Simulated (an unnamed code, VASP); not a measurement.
# Si23BO48 (B_Si): VASP beside the unnamed code

Wanted: the spread between two codes on one cell, functional and k mesh. The cell is taken from a series of runs on this material, whose earlier steps may have relaxed, scaled, displaced or heated it; both programs get it as it stands.

Calculated with the unnamed code; plane waves, with VASP 6.6.1 beside it; r2SCAN.

## (1) The structure

The cell holds 72 atoms: 23 Si, 48 O and 1 B. Its edges and angles: a = 9.842 Å, b = 9.842 Å, c = 10.833 Å, α = 90.0°, β = 90.0°, γ = 120.0°. It derives from SiO2 (SiO2 (P3_121)). Nearest the centre at fractional (0.266, 0.266, 0.500): B72 at 0.03 Å, O31 at 1.45 Å, O29 at 1.45 Å, O33 at 1.49 Å, O24 at 1.50 Å, Si11 at 2.89 Å, Si13 at 2.90 Å, Si5 at 2.91 Å.

Structure file:

```
Si O B
1.0
     9.84220    0.00000    0.00000
    -4.92110    8.52360    0.00000
     0.00000    0.00000   10.83307
Si O B
23 48 1
Direct
  0.26110 0.26144 0.99926
  0.01080 0.23365 0.34105
  0.23649 0.99791 0.16725
  0.99753 0.23688 0.83136
  0.23327 0.01112 0.65746
  0.26555 0.76314 0.99833
  0.99940 0.73220 0.33282
  0.23394 0.49857 0.16724
  0.26437 0.76290 0.49970
  0.00456 0.74452 0.82990
  0.23778 0.48832 0.65673
  0.76265 0.26568 0.00034
  0.48788 0.23818 0.34195
  0.74421 0.00473 0.16868
  0.76256 0.26476 0.49879
  0.49825 0.23423 0.83131
  0.73189 0.99978 0.66572
  0.76544 0.76571 0.99926
  0.50295 0.73930 0.33254
  0.72692 0.49811 0.16974
  0.76727 0.76756 0.49933
  0.49787 0.72740 0.82888
  0.73914 0.50330 0.66609
  0.14289 0.20772 0.40052
  0.29114 0.42316 0.06067
  0.07656 0.36649 0.23218
  0.20400 0.12720 0.10383
  0.36505 0.07421 0.27484
  0.41137 0.28815 0.44816
  0.12684 0.20435 0.89471
  0.28778 0.41166 0.55067
  0.07380 0.36558 0.72387
  0.20716 0.14310 0.59805
  0.36621 0.07694 0.76626
  0.42279 0.29143 0.93783
  0.13165 0.70137 0.39221
  0.29968 0.92539 0.06219
  0.07326 0.86046 0.22338
  0.20037 0.62730 0.10268
  0.37099 0.58066 0.26874
  0.42848 0.79799 0.43806
  0.13853 0.71612 0.88913
  0.28641 0.92272 0.55805
  0.07298 0.87780 0.72466
  0.21266 0.62903 0.60357
  0.36913 0.56510 0.76694
  0.42448 0.78358 0.93808
  0.62866 0.21307 0.39496
  0.78305 0.42455 0.06065
  0.56457 0.36955 0.23174
  0.71562 0.13858 0.10946
  0.87752 0.07329 0.27391
  0.92235 0.28676 0.44041
  0.62683 0.20051 0.89597
  0.79772 0.42887 0.56046
  0.58051 0.37137 0.72991
  0.70110 0.13204 0.60630
  0.86016 0.07366 0.77515
  0.92493 0.29990 0.93648
  0.63561 0.70928 0.39242
  0.79483 0.92868 0.05792
  0.58038 0.87320 0.22757
  0.70528 0.63570 0.10791
  0.86179 0.57072 0.27478
  0.92868 0.79429 0.43931
  0.63550 0.70571 0.89054
  0.79393 0.92900 0.55925
  0.57039 0.86219 0.72377
  0.70920 0.63607 0.60636
  0.87310 0.58063 0.77103
  0.92841 0.79502 0.94067
  0.26197 0.26234 0.49934
```

## (2) the unnamed code: single point, r2SCAN

The unnamed code runs on its PAW soft_1 files.

A single point takes one fixed geometry, so differences don't come from the geometry; what else differs is listed under the comparison.

input.yaml reads:

```yaml
crystal:
  checkpoint: "../qm1.relax.run"
  host: checkpoint
basis:
  ecutwfc: 500
  xc_grid: 2
hamiltonian:
  xc: r2scan
  pseudopotentials: { kind: paw, paw: { folder: soft_1 } }
kpoints:
  mp_grid: { grid: [2, 2, 2], shift: [0.5, 0.5, 0.5] }
scf:
  occupations: { method: fermi_dirac, width: 0.01 }
  max_iter: 80
output:
  forces: true
  eigenvalues: true
  charged_corrections: { defect_position: [0.265514, 0.265514, 0.5] }
checkpoint:
  read: "../qm1.relax.run"
  write: "../qm1.point_neutral.run"
  compress: false
  write_wavefunctions: false
  write_every: 100000
magnetization:
  spin_polarized: true
  initial_magnetization: 1
  spin_locking: { lock_magnetization: hard }
```

Run with:

```
$ dft run input.yaml --threads 8 --pin off --max-ram 22609MiB --backend cpu --events-out ev --progress --plain --runs-dir out
```

Numbers of over 12 decimals in the logs are rounded to 6 here.

The log of the run:

```text
Warning: This run holds its total moment fixed (magnetization.spin_locking.lock_magnetization: hard) and mixes its density by anderson or broyden (scf.mixing.algorithm, typed or taken by auto). Slabs with a fixed moment have converged under broyden above another state at the same moment, at the default mixing steps and at smaller ones, and under scf.lower_state_search: standard, light or off a state that such a mixer [...]
checkpoint.read: neither the saved density nor the saved orbitals are used: the state is of another total charge, and does not settle where this run's electrons and spins go. The run starts from its atoms. Which states do: the manual's quickstart, A charge series.
crystal.checkpoint: the structure is that of <dir>, a `relax` run, at its step 6: its result, under r2scan at a charge of -1 e; 72 atoms read, 0 with a starting moment; this deck's charge is 0 e; no density is read with it (checkpoint.read); crystal.structure_sha256 for this input is
Engine: dft, aarch64-unknown-linux-gnu
Pseudopotentials: kind: paw
Pseudopotential: Si, paw, valence charge 4, recommended cutoff 500 eV (meta_gga), soft_1/Si.paw
Pseudopotential: O, paw, valence charge 6, recommended cutoff 500 eV (meta_gga), soft_1/O.paw
Pseudopotential: B, paw, valence charge 3, recommended cutoff 500 eV (meta_gga), soft_1/B.paw
Functional definition: r2SCAN
  parameter k0 = 0.174
  parameter k1 = 0.065
  parameter a1 = 4.9479
  exchange = r2scan_x(k0 = k0, k1 = k1, a1 = a1)
  correlation = r2scan_c
Crystal: 72 atoms, lattice volume = 908.797 Å³
Basis set: ecut = 500 eV, 23025 PW (Γ), exchange–correlation on 144×144×160 points (8 copies of the dense FFT grid, shifted against one another)
Bands: 264, of which v1, the nominal top of the filled ones, is band 192 counted from 1 (191 counted from 0)
Symmetry: 1 space group operations
Space group: P1 (ITA 1), of the structure as read, at distance tolerance 9.7e-5 Å
Magnetic group: BNS 1.1 (UNI 1), of the structure as read, at distance tolerance 9.7e-5 Å
k-points: 4 of 8 (time reversal used)
Non-local potential: Si, projectors of the file, l = 0: 2, l = 1: 2, l = 2: 1
Non-local potential: O, projectors of the file, l = 0: 2, l = 1: 2, l = 2: 1
Non-local potential: B, projectors of the file, l = 0: 2, l = 1: 2, l = 2: 1
PAW form: soft (Blöchl's): semilocal exchange-correlation on the pseudo side does not see the compensation charge
PAW frozen core: Si, regenerated for the run's functional (the file was generated under x = pbe(κ = 0.804, μ = 0.219515), c = pbe(β = 0.066725))
PAW frozen core: O, regenerated for the run's functional (the file was generated under x = pbe(κ = 0.804, μ = 0.219515), c = pbe(β = 0.066725))
PAW frozen core: B, regenerated for the run's functional (the file was generated under x = pbe(κ = 0.804, μ = 0.219515), c = pbe(β = 0.066725))
PAW one-centre angular grid: Si, 302 points (default); XC on 160 Gauss nodes
PAW one-centre angular grid: O, 302 points (default); XC on 160 Gauss nodes
PAW one-centre angular grid: B, 302 points (default); XC on 223 of its mesh's 2233 points in the sphere
Initial density: superposition of atomic densities (chi_scale 0.1, normalization cell, long waves kept (reshape's long-wave potential 0.06 eV rms))
Starting moments: Σ|m| = 1 μB on 72 of 72 sites
Initial wavefunctions: pseudopotential atomic-orbital guess
Functional: x = r2scan, c = r2scan; τ floored in thin density (d = 2e-4 eV/Å³)
SCF iter   1: F=—  HF=-42262.779894 eV  |F-HF|=—  |Δ(HF+E_count)|=         —  Δρ=6.48e-2 (↑6.48e-2 ↓6.48e-2)  dr2=1.38e2  dr2_τ=4.02e0  dr2_m=2.94e-1  M=1.000 μB ∫|m|=1.040 μB  β_m=1.20  ethr=3.10e-3  ⟨swp⟩=6.0  Hψ=9408  notcnv=0  defer=257
preconditioner: auto → Resta (q_TF=auto, 2.362 Å⁻¹)  ε∞=2.6  [insulator: Δε(μ)=0.151 eV  Ē_g=19.119 eV  σ=0.010 eV  W_gap=1.00  n_scr=212 (ndim 8)  ℏωp=24.1 eV  f_vac=0.005  D(μ)=0.07/eV (n_scr^D=0)  ε∞_Penn≈2.6]
spin=Collinear: Resta preconditioning applied to the charge; magnetization (m = ρ↑ − ρ↓) channel mixes plain (no charge-response kernel on spin).
SCF iter   2: F=—  HF=-42235.902205 eV  |F-HF|=—  |Δ(HF+E_count)|=    2.69e1  Δρ=3.16e-2 (↑3.16e-2 ↓3.14e-2)  dr2=3.41e1  dr2_τ=4.15e-1  dr2_m=1.20e-2  M=1.000 μB ∫|m|=1.141 μB  β_m=1.20  ethr=3.10e-3  ⟨swp⟩=3.0  Hψ=4065  notcnv=0  defer=522  κ⁻¹=1.0e0(r=1)
[...]
k-point 1 ↑: bands = [... 188 lower, 1.8241, 1.8403, 1.8624, 1.8812, 9.3447, 10.0246, 10.0739, 10.2618, ... 68 higher]
  k-point 2 ↑: bands = [... 188 lower, 1.8460, 1.8496, 1.8687, 1.8878, 8.9203, 9.9309, 10.3463, 10.7833, ... 68 higher]
  k-point 3 ↓: bands = [... 188 lower, 1.8611, 1.8882, 1.9383, 2.0547, 8.9290, 9.9458, 10.3696, 10.7972, ... 68 higher]
```

Elapsed: 3.7 min, on 8 threads of Arm Neoverse V2, shared host; peak memory 10 GiB.

## (3) VASP: single point, r2SCAN

The same cell, functional, mesh and smearing now go to VASP, with its own data sets.

Lines of VASP's logs that name or quote its potential files are left out.

INCAR reads:

```
SYSTEM = Si23BO48
PREC = Accurate
ENCUT = 580
EDIFF = 1E-06
NELM = 200
ISMEAR = -1
SIGMA = 0.01
LREAL = Auto
ALGO = Normal
METAGGA = R2SCAN
LASPH = .TRUE.
NBANDS = 241
ISPIN = 2
MAGMOM = -0 -0 -0 -0 -0 -0 -0 -0 -0 -0 -0 -0 -0 -0 -0 -0 -0 -0 -0 -0 -0 -0 -0 0.13 0 0.03 0 0.01 0.1 0 0.1 0.01 0.13 0.03 0 0 0 0 0.01 0.01 0 0 0.01 0.01 0.02 0.03 0.01 0.02 0.01 0.03 0 0.01 0.01 0.01 0 0.01 0 0 0 0 0 0 0 0 0 0 0 0 0 0 0 -0.01
LORBIT = 11
LWAVE = .FALSE.
LCHARG = .FALSE.
ISIF = 2
ISYM = 0
NUPDOWN = 1
GGA_COMPAT = .FALSE.
LMIXTAU = .TRUE.
```

POSCAR reads:

```
Si23BO48
1.0
    9.8422041343      0.0000000000      0.0000000000
   -4.9211020672      8.5235988096      0.0000000000
    0.0000000000      0.0000000000     10.8330695259
Si O B
23 48 1
Direct
    0.2610962960      0.2614428693      0.9992592988
    0.0108035197      0.2336497120      0.3410459339
    0.2364899396      0.9979144416      0.1672490072
    0.9975346847      0.2368757190      0.8313605513
    0.2332743245      0.0111176683      0.6574566365
    0.2655492164      0.7631354401      0.9983257198
    0.9993988090      0.7321980920      0.3328227565
    0.2339434894      0.4985717394      0.1672381088
    0.2643749447      0.7629015219      0.4996999344
    0.0045572212      0.7445156086      0.8298951924
    0.2377845473      0.4883206279      0.6567345912
    0.7626468705      0.2656773929      0.0003408908
    0.4878760954      0.2381805470      0.3419471571
    0.7442081634      0.0047270996      0.1686817085
    0.7625630435      0.2647570868      0.4987910036
    0.4982486502      0.2342344668      0.8313127719
    0.7318924927      0.9997837947      0.6657220864
    0.7654407600      0.7657081305      0.9992581374
    0.5029457563      0.7393020138      0.3325410278
    0.7269164416      0.4981077934      0.1697447470
    0.7672653854      0.7675565994      0.4993297346
    0.4978652667      0.7273997507      0.8288776785
    0.7391407512      0.5032957634      0.6660879014
    0.1428897233      0.2077195020      0.4005242986
    0.2911408034      0.4231618350      0.0606732568
    0.0765642462      0.3664949818      0.2321790143
    0.2039957031      0.1271985511      0.1038309056
    0.3650537670      0.0742053456      0.2748426230
    0.4113719253      0.2881467353      0.4481649811
    0.1268363900      0.2043462825      0.8947091966
    0.2877760947      0.4116637646      0.5506694944
    0.0738033417      0.3655844135      0.7238658256
    0.2071637524      0.1431033456      0.5980535766
    0.3662094616      0.0769421991      0.7662564467
    0.4227865847      0.2914344493      0.9378344191
    0.1316548594      0.7013696009      0.3922070931
    0.2996757071      0.9253875237      0.0621878380
    0.0732605057      0.8604632769      0.2233771768
    0.2003682094      0.6273035203      0.1026821708
    0.3709913049      0.5806615692      0.2687379172
    0.4284786778      0.7979910154      0.4380614873
    0.1385325863      0.7161166400      0.8891340060
    0.2864064306      0.9227183277      0.5580457663
    0.0729798289      0.8778047360      0.7246574243
    0.2126635425      0.6290340714      0.6035678017
    0.3691267213      0.5650965766      0.7669444097
    0.4244802098      0.7835761081      0.9380775203
    0.6286611655      0.2130672144      0.3949634964
    0.7830484466      0.4245503233      0.0606485591
    0.5645715265      0.3695473254      0.2317404615
    0.7156208188      0.1385837262      0.1094608297
    0.8775185293      0.0732895006      0.2739099231
    0.9223520810      0.2867611067      0.4404138926
    0.6268269578      0.2005081689      0.8959742866
    0.7977197076      0.4288663238      0.5604639625
    0.5805079115      0.3713683249      0.7299065917
    0.7010981209      0.1320440694      0.6062956846
    0.8601636639      0.0736596266      0.7751542831
    0.9249295241      0.2999020816      0.9364757521
    0.6356072779      0.7092814708      0.3924153155
    0.7948294945      0.9286760609      0.0579196018
    0.5803801027      0.8732026059      0.2275712856
    0.7052824805      0.6356982766      0.1079097211
    0.8617855232      0.5707192483      0.2747814705
    0.9286847072      0.7942865565      0.4393103532
    0.6355030337      0.7057131204      0.8905436688
    0.7939322846      0.9290042131      0.5592512140
    0.5703931962      0.8621897473      0.7237744666
    0.7091950762      0.6360674509      0.6063556241
    0.8730999972      0.5806254183      0.7710316529
    0.9284077207      0.7950151000      0.9406675299
    0.2619737182      0.2623382020      0.4993443453
```

KPOINTS reads:

```
Points of the shifted mesh
8
Reciprocal
 0.2500000000  0.2500000000  0.2500000000 1
 0.2500000000  0.2500000000  0.7500000000 1
 0.2500000000  0.7500000000  0.2500000000 1
 0.2500000000  0.7500000000  0.7500000000 1
 0.7500000000  0.2500000000  0.2500000000 1
 0.7500000000  0.2500000000  0.7500000000 1
 0.7500000000  0.7500000000  0.2500000000 1
 0.7500000000  0.7500000000  0.7500000000 1
```

Potentials, in the order of the species: Si, O and B (PBE family, release 64).

Run with:

```
$ export OMP_NUM_THREADS=3
$ mpirun -np 1 vasp_std
```

The log of the run:

```text
[banner, memory and clock lines left out]
running    1 mpi-ranks, on    1 nodes
[...]
Offloading initialized ...    1 GPUs detected
[...]
|                                                                             |
|               ----> ADVICE to this user running VASP <----                  |
|                                                                             |
|     You enforced a specific xc type in the INCAR file but a different       |
|     [... a line on the potential file left out ...]
|     I HOPE YOU KNOW WHAT YOU ARE DOING!                                     |
|                                                                             |

 LDA part: xc-table for (None), standard interpolation
 POSCAR, INCAR and KPOINTS ok, starting setup
[...]
entering main loop
       N       E                     dE             d eps       ncg     rms          rms(c)
DAV:   1     0.245395207310E+04    0.24540E+04   -0.21828E+05  7800   0.164E+03
DAV:   2    -0.675108718115E+03   -0.31291E+04   -0.30560E+04  9216   0.364E+02
DAV:   3    -0.893251095828E+03   -0.21814E+03   -0.21680E+03  9168   0.101E+02
DAV:   4    -0.896744277841E+03   -0.34932E+01   -0.34814E+01  9216   0.135E+01
[...]
DAV:  19    -0.709219058566E+03    0.10487E-04   -0.59440E-05  9944   0.227E-02    0.335E-02
DAV:  20    -0.709219061692E+03   -0.31263E-05   -0.63865E-05  8880   0.176E-02    0.154E-02
DAV:  21    -0.709219061688E+03    0.34597E-08   -0.86532E-06  8976   0.957E-03
   1 F= -.70921906E+03 E0= -.70921889E+03  d E =-.349002E-03  mag=     1.0000
```

OUTCAR, selected parts (step 3):

```text
  FREE ENERGIE OF THE ION-ELECTRON SYSTEM (eV)
  ---------------------------------------------------
  free  energy   TOTEN  =      -709.2190616883 eV

  energy  without entropy=     -709.2187126860  energy(sigma->0) =     -709.21888719

 magnetization (x)
# of ion       s       p       d       tot
------------------------------------------
    1       -0.000  -0.000   0.000  -0.000
    2       -0.001  -0.003   0.000  -0.004
    3       -0.000  -0.000   0.000  -0.000
    4       -0.000  -0.000   0.000  -0.000
    5       -0.001  -0.003   0.000  -0.004
    6       -0.000  -0.000   0.000  -0.000
    7       -0.000  -0.000   0.000  -0.000
    8       -0.000  -0.000   0.000  -0.001
    9       -0.000  -0.001   0.000  -0.001
   10       -0.000  -0.000   0.000  -0.000
   11       -0.001  -0.003   0.000  -0.004
   12       -0.000  -0.000   0.000  -0.000
   13       -0.001  -0.003   0.000  -0.004
[...]
--------------------------------------------------
tot          0.005   0.864   0.000   0.869

[... 2 further parts left out ...]
[key lines of the parts left out:]
E-fermi :   0.5718
```

The run ends at a pressure of -0.55 GPa, with forces up to 2.1 eV/Å.

## (4) Side by side

Known differences besides the potentials themselves: VASP starts from the moments at which the unnamed code ended; VASP keeps PBE cores, the unnamed code makes them for the functional; the cutoff is 500 eV in the unnamed code and 580 eV in VASP (PREC = Accurate, projectors in real space); site moments are counted in spheres of each program's own size. Total energies have different zeros and are not compared.

Both answers:

| quantity | unnamed code | VASP | difference |
| --- | --- | --- | --- |
| total moment, fixed by the input (μB) | 1.00 | 1.00 | 0.00 |
| moment on O24 (μB) | 0.13 | 0.16 | -0.03 |
| moment on O33 (μB) | 0.13 | 0.16 | -0.03 |
| moment on O31 (μB) | 0.10 | 0.12 | -0.02 |
| moment on O29 (μB) | 0.10 | 0.12 | -0.02 |

Forces on 8 of the 72 atoms, those with the largest forces and the largest differences (eV/Å; atoms numbered as in POSCAR):

| atom | unnamed code x, y, z | VASP x, y, z |
| --- | --- | --- |
| Si2 | -1.903, 0.001, -0.969 | -1.910, -0.012, -0.969 |
| Si5 | 0.958, -1.653, 0.973 | 0.953, -1.662, 0.972 |
| Si11 | -0.917, 0.697, 1.381 | -0.937, 0.708, 1.391 |
| Si13 | 1.060, -0.446, -1.379 | 1.079, -0.462, -1.383 |
| O24 | 1.136, 0.065, 0.759 | 1.110, 0.057, 0.729 |
| O29 | -0.851, 0.122, 0.779 | -0.809, 0.121, 0.761 |
| O31 | 0.532, -0.675, -0.785 | 0.511, -0.640, -0.767 |
| O33 | -0.517, 1.022, -0.762 | -0.509, 0.995, -0.732 |

The forces differ by 9.6 meV/Å r.m.s., which is 2.6 % of the r.m.s. force of 0.372 eV/Å (both taken over all components).

## (5) Results

```
r.m.s. force difference (single point, r2SCAN) : 2.6 % of the r.m.s. force
```

**Reading.** The r.m.s. force difference is 2.6 % of the r.m.s. force (single point, r2SCAN), within the 3 % picked in this series as the mark of a large difference. Such differences can come from data sets, numerical settings and the points named under the comparisons, not from the functional's error against experiment.

[Lines on the potential files, build, host, timing and source positions are cut from VASP's logs without a mark.]

[Logs are printed without paths, hosts, clocks, repeated set-up lines and the standing remarks that a program may print on its own settings, such as how far it seeks lower states.]

[Hosts, paths, dates, database ids (printed as entryN), source tags and the programs' standing remarks are cut or masked in the printed files.]

[VASP runs that did not converge can be left out without a line of their own.]
